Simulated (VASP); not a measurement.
# Mg2Co with LDA: from relaxation to properties, part 6 of 6

Aim: relax Mg2Co, then compute properties on the relaxed cell. The cell is invented: other elements were put on sites of a known structure type. It may not be a known or stable phase. A warning ahead: between some runs the electronic state changes, as is said there, so values from before and after such a change belong to different solutions.

VASP 6.6.1, plane waves and PAW; the level of theory is named at each step.

Still holding for the runs below: The cell holds one magnetic atom, so no antiferromagnetic order fits into it. The k-mesh is coarse for a metal.

So far, moment of the cell, from the last line of the log (μB): step 3 (second relaxation) 1.26; step 6 (total and projected DOS (LDA)) 1.28. The relaxed cell has a = 2.702, c = 6.793 Å (conventional setting).

### 8. Vibrations at Γ (LDA) (continued)

Level of this step: LDA, spin-polarised from a ferromagnetic start; plane waves and PAW (Mg, Co); invented cell (VASP).

From OUTCAR (step 8):

```text
   NELECT =      13.0000    total number of electrons

  Total       -0.0072301     -0.0072301      0.0166753      0.0000000      0.0000000      0.0000000
  in kB       -0.2336293     -0.2336293      0.5388345      0.0000000      0.0000000      0.0000000
  external PRESSURE =       0.0238586 kB  Pullay stress =       0.0000000 kB

 POSITION                                       TOTAL-FORCE (eV/Angst)
 -----------------------------------------------------------------------------------
      1.35084      0.00000      5.53378         0.000000     -0.000000     -0.006195
      0.00000      1.35084      1.25917         0.000000     -0.000000      0.006195
      0.00000      0.00000      3.39648         0.000000      0.000000      0.000000
 -----------------------------------------------------------------------------------
    total drift:                                0.000000      0.000000      0.000000

 Eigenvectors and eigenvalues of the dynamical matrix
 ----------------------------------------------------

   1 f  =    8.567813 THz    53.833154 2PiTHz  285.791464 cm-1    35.433610 meV
             X         Y         Z           dx          dy          dz
      1.350845  0.000000  5.533781    -0.000000   -0.000000   -0.707107
      0.000000  1.350845  1.259173    -0.000000   -0.000000    0.707107
      0.000000  0.000000  3.396477     0.000000    0.000000    0.000000

   2 f  =    8.286246 THz    52.064016 2PiTHz  276.399399 cm-1    34.269143 meV
             X         Y         Z           dx          dy          dz
      1.350845  0.000000  5.533781     0.000000    0.000000   -0.523654
      0.000000  1.350845  1.259173     0.000000   -0.000000   -0.523654
      0.000000  0.000000  3.396477     0.000000    0.000000    0.671992

   3 f  =    5.163860 THz    32.445489 2PiTHz  172.247828 cm-1    21.355999 meV
             X         Y         Z           dx          dy          dz
      1.350845  0.000000  5.533781    -0.105628   -0.226862    0.000000
      0.000000  1.350845  1.259173     0.027438    0.873337    0.000000
      0.000000  0.000000  3.396477     0.050073   -0.414004    0.000000

   4 f  =    5.163860 THz    32.445489 2PiTHz  172.247828 cm-1    21.355999 meV
             X         Y         Z           dx          dy          dz
      1.350845  0.000000  5.533781     0.873337   -0.027438    0.000000
      0.000000  1.350845  1.259173    -0.226862    0.105628   -0.000000
      0.000000  0.000000  3.396477    -0.414004   -0.050073    0.000000

   5 f  =    0.008848 THz     0.055594 2PiTHz    0.295137 cm-1     0.036592 meV
             X         Y         Z           dx          dy          dz
      1.350845  0.000000  5.533781    -0.472447   -0.044713    0.000000
      0.000000  1.350845  1.259173    -0.476779   -0.044307    0.000000
      0.000000  0.000000  3.396477    -0.735362   -0.068963    0.000000

   6 f  =    0.008848 THz     0.055594 2PiTHz    0.295137 cm-1     0.036592 meV
             X         Y         Z           dx          dy          dz
      1.350845  0.000000  5.533781    -0.044307    0.476779   -0.000000
      0.000000  1.350845  1.259173    -0.044713    0.472447   -0.000000
      0.000000  0.000000  3.396477    -0.068963    0.735362   -0.000000

   7 f/i=    0.003592 THz     0.022566 2PiTHz    0.119801 cm-1     0.014853 meV
             X         Y         Z           dx          dy          dz
      1.350845  0.000000  5.533781    -0.000000    0.000000    0.475170
      0.000000  1.350845  1.259173    -0.000000    0.000000    0.475170
      0.000000  0.000000  3.396477    -0.000000    0.000000    0.740558

   8 f/i=    2.567430 THz    16.131641 2PiTHz   85.640261 cm-1    10.618034 meV
             X         Y         Z           dx          dy          dz
      1.350845  0.000000  5.533781    -0.029816   -0.224554    0.000000
      0.000000  1.350845  1.259173     0.817336    0.008192   -0.000000
      0.000000  0.000000  3.396477    -0.510773    0.140329    0.000000

   9 f/i=    2.567430 THz    16.131641 2PiTHz   85.640261 cm-1    10.618034 meV
             X         Y         Z           dx          dy          dz
      1.350845  0.000000  5.533781     0.008192   -0.817336    0.000000
      0.000000  1.350845  1.259173    -0.224554    0.029816    0.000000
      0.000000  0.000000  3.396477     0.140329    0.510773    0.000000

 ELASTIC MODULI CONTR FROM IONIC RELAXATION (kBar)
 Direction    XX          YY          ZZ          XY          YZ          ZX
 --------------------------------------------------------------------------------
 XX         -84.4613     56.9334    -36.4141      0.0000      0.0000      0.0000
 YY          56.9334    -84.4613    -36.4141      0.0000     -0.0000      0.0000
 ZZ         -36.4141    -36.4141    -96.3378      0.0000     -0.0000      0.0000
 XY           0.0000      0.0000      0.0000      0.0000      0.0000      0.0000
 YZ           0.0000     -0.0000     -0.0000      0.0000   -131.1061      0.0000
 ZX           0.0000      0.0000      0.0000      0.0000      0.0000   -151.2438
 --------------------------------------------------------------------------------

 magnetization (x)
# of ion       s       p       d       tot
------------------------------------------
    1       -0.003  -0.005  -0.001  -0.009
    2       -0.003  -0.005  -0.001  -0.009
    3        0.001   0.002   1.313   1.315
--------------------------------------------------
tot         -0.005  -0.008   1.311   1.298

[... 8 parts as in an earlier step ...]

[... 3 further parts left out ...]
```

Energies printed during the response cycles are not total energies of the cell.

Numbers from this step:

| Item | Value |
| --- | --- |
| irreducible k-points | 45 |
| pressure of the cell | 0.002386 GPa |
| largest force of the cell | 0.006195 eV/Å |
| Fermi energy | 4.532 eV |
| moment of the cell, from the last line of the log | 1.257 μB |

The modes at Γ (shares of kinetic energy by element, %) (negative means imaginary):

```tsv
mode	frequency (cm⁻¹)	symmetry	Mg %	Co %
1	-85.6	E	72	28
2	-85.6	E	72	28
3	-0.1	acoustic	45	55
4	0.3	acoustic	45	55
5	0.3	acoustic	45	55
6	172.2	E	83	17
7	172.2	E	83	17
8	276.4	B	55	45
9	285.8	A1	100	0
```

Displacements in mode 2 (-85.6 cm⁻¹), the largest set to 1:
```
Mg1 -0.04 -0.27  0.00
Mg2  1.00  0.01  0.00
Co3 -0.40  0.11  0.00
```

Displacements in mode 6 (172.2 cm⁻¹), the largest set to 1:
```
Mg1  1.00 -0.03  0.00
Mg2 -0.26  0.12  0.00
Co3 -0.30 -0.04  0.00
```

The three acoustic modes lie within 0.3 cm⁻¹ of zero, but 2 optical modes are imaginary, so the cell is a saddle point and not a minimum. By the characters of their eigenvectors the optical modes sort into (cm⁻¹) Raman active: E 86i, E 172, B 276, A1 286; infrared active: E 86i, E 172, B 276. In this point group the infrared-active B modes are B2 and the others B1.

### 9. Total and projected DOS (LDA) with a changed input

This run is made with a changed input; what comes of it follows.

Input file INCAR:

```
SYSTEM = Mg2Co
PREC = Accurate
ENCUT = 400
EDIFF = 1E-06
NELM = 55
ISMEAR = -5
SIGMA = 0.05
LREAL = .FALSE.
ALGO = Normal
GGA = ZZ
ISPIN = 2
MAGMOM = -0.009 -0.009 1.315
LMAXMIX = 4
LORBIT = 11
LWAVE = .FALSE.
LCHARG = .FALSE.
NEDOS = 2001
```

Input file POSCAR:

```
Mg2Co
1.0
    2.7016898208      0.0000000000      0.0000000000
    0.0000000000      2.7016898208      0.0000000000
    0.0000000000      0.0000000000      6.7929541134
Mg Co
2 1
Direct
    0.5000000000      0.0000000000      0.8146353671
    0.0000000000      0.5000000000      0.1853646329
    0.0000000000      0.0000000000      0.5000000000
```

Input file KPOINTS:

```
Automatic mesh
0
Gamma
12 12 5
0 0 0
```

PAW data sets: Mg and Co (LDA family, release 64).

The run is started by

```sh
$ mpirun -np 1 vasp_std
```

Output:

```text
[banner, memory and clock lines left out]
running    1 mpi-ranks, on    1 nodes
[...]
|                                                                             |
|     EEEEEEE  RRRRRR   RRRRRR   OOOOOOO  RRRRRR      ###     ###     ###     |
|     E        R     R  R     R  O     O  R     R     ###     ###     ###     |
|     E        R     R  R     R  O     O  R     R     ###     ###     ###     |
|     EEEEE    RRRRRR   RRRRRR   O     O  RRRRRR       #       #       #      |
|     E        R   R    R   R    O     O  R   R                               |
|     E        R    R   R    R   O     O  R    R      ###     ###     ###     |
|     EEEEEEE  R     R  R     R  OOOOOOO  R     R     ###     ###     ###     |
|                                                                             |
|     Error: One of the selected functionals does not exist.                  |
|                                                                             |
|       ---->  I REFUSE TO CONTINUE WITH THIS SICK JOB ... BYE!!! <----       |
|                                                                             |

1
```

The job ended after 1.4 s (1 MPI rank of AMD EPYC 7R43, shared host).

The run ended with an error.

VASP's message: “Error: One of the selected functionals does not exist.”. No number of this run is used.

The fault in the input: unknown functional word (GGA = "ZZ"). Use a GGA word that VASP lists.

### 10. Summary of results

| Property | Result |
| --- | --- |
| relaxed volume | 16.53 Å³/atom |
| relaxed conventional cell a, b, c | 2.702, 2.702, 6.793 Å |
| space group after relaxing, within 0.02 Å | P-4m2 (No. 115) |
| moment of the cell (8×8×4 mesh) | 1.26 μB |
| largest site moment (8×8×4 mesh) | 1.31 μB on Co3 |
| band gap | none, a metal |
| DOS at the Fermi level | 4.25 states/eV/cell |
| highest zone-centre mode | 286 cm⁻¹ |
| imaginary zone-centre modes | 2, down to 86i cm⁻¹ |

**Reading.** Between some runs the electronic state changed, so values from before and after such a change don't describe one solution. Each value belongs to the state of the run that gave it; which state is the ground state of this level was not settled, though the lowest energy at equal settings points to it. Not obtained: elastic tensor by finite strains (LDA), because the run hit its time limit. Band structure (LDA), spin up: Of the bands kept, 3 cross the Fermi level on this path. Band structure (LDA), spin down: Of the bands kept, 3 cross the Fermi level on this path. Vibrations at Γ (LDA): The highest mode in this list at Γ, 285.8 cm⁻¹, is mostly motion of Mg (100 % of the kinetic energy). 2 modes are imaginary, down to 85.6i cm⁻¹: the energy falls along them. The k-sampling is coarse for a metal, so the Fermi level, moments, pressures and the shape of the cell carry errors. Only the typed magnetic starts were tried, so the magnetic ground state may differ and with it the other results. Imaginary modes at Γ mean that the cell would distort to a lower symmetry. No search among competing phases was made. All values are for a static lattice at zero temperature.

[Lines on the potential files, build, host, timing and source positions are cut from VASP's logs without a mark.]

[Logs are printed without paths, hosts, clocks, repeated set-up lines and the standing remarks that a program may print on its own settings, such as how far it seeks lower states.]

[Hosts, paths, dates, database ids (printed as entryN), source tags and the programs' standing remarks are cut or masked in the printed files.]

[A measured line is paired with the nearest computed mode of its activity, which favours agreement.]

[In band tables of VASP the shares of atoms and orbitals are scaled to a sum of 1 inside the atoms' spheres.]
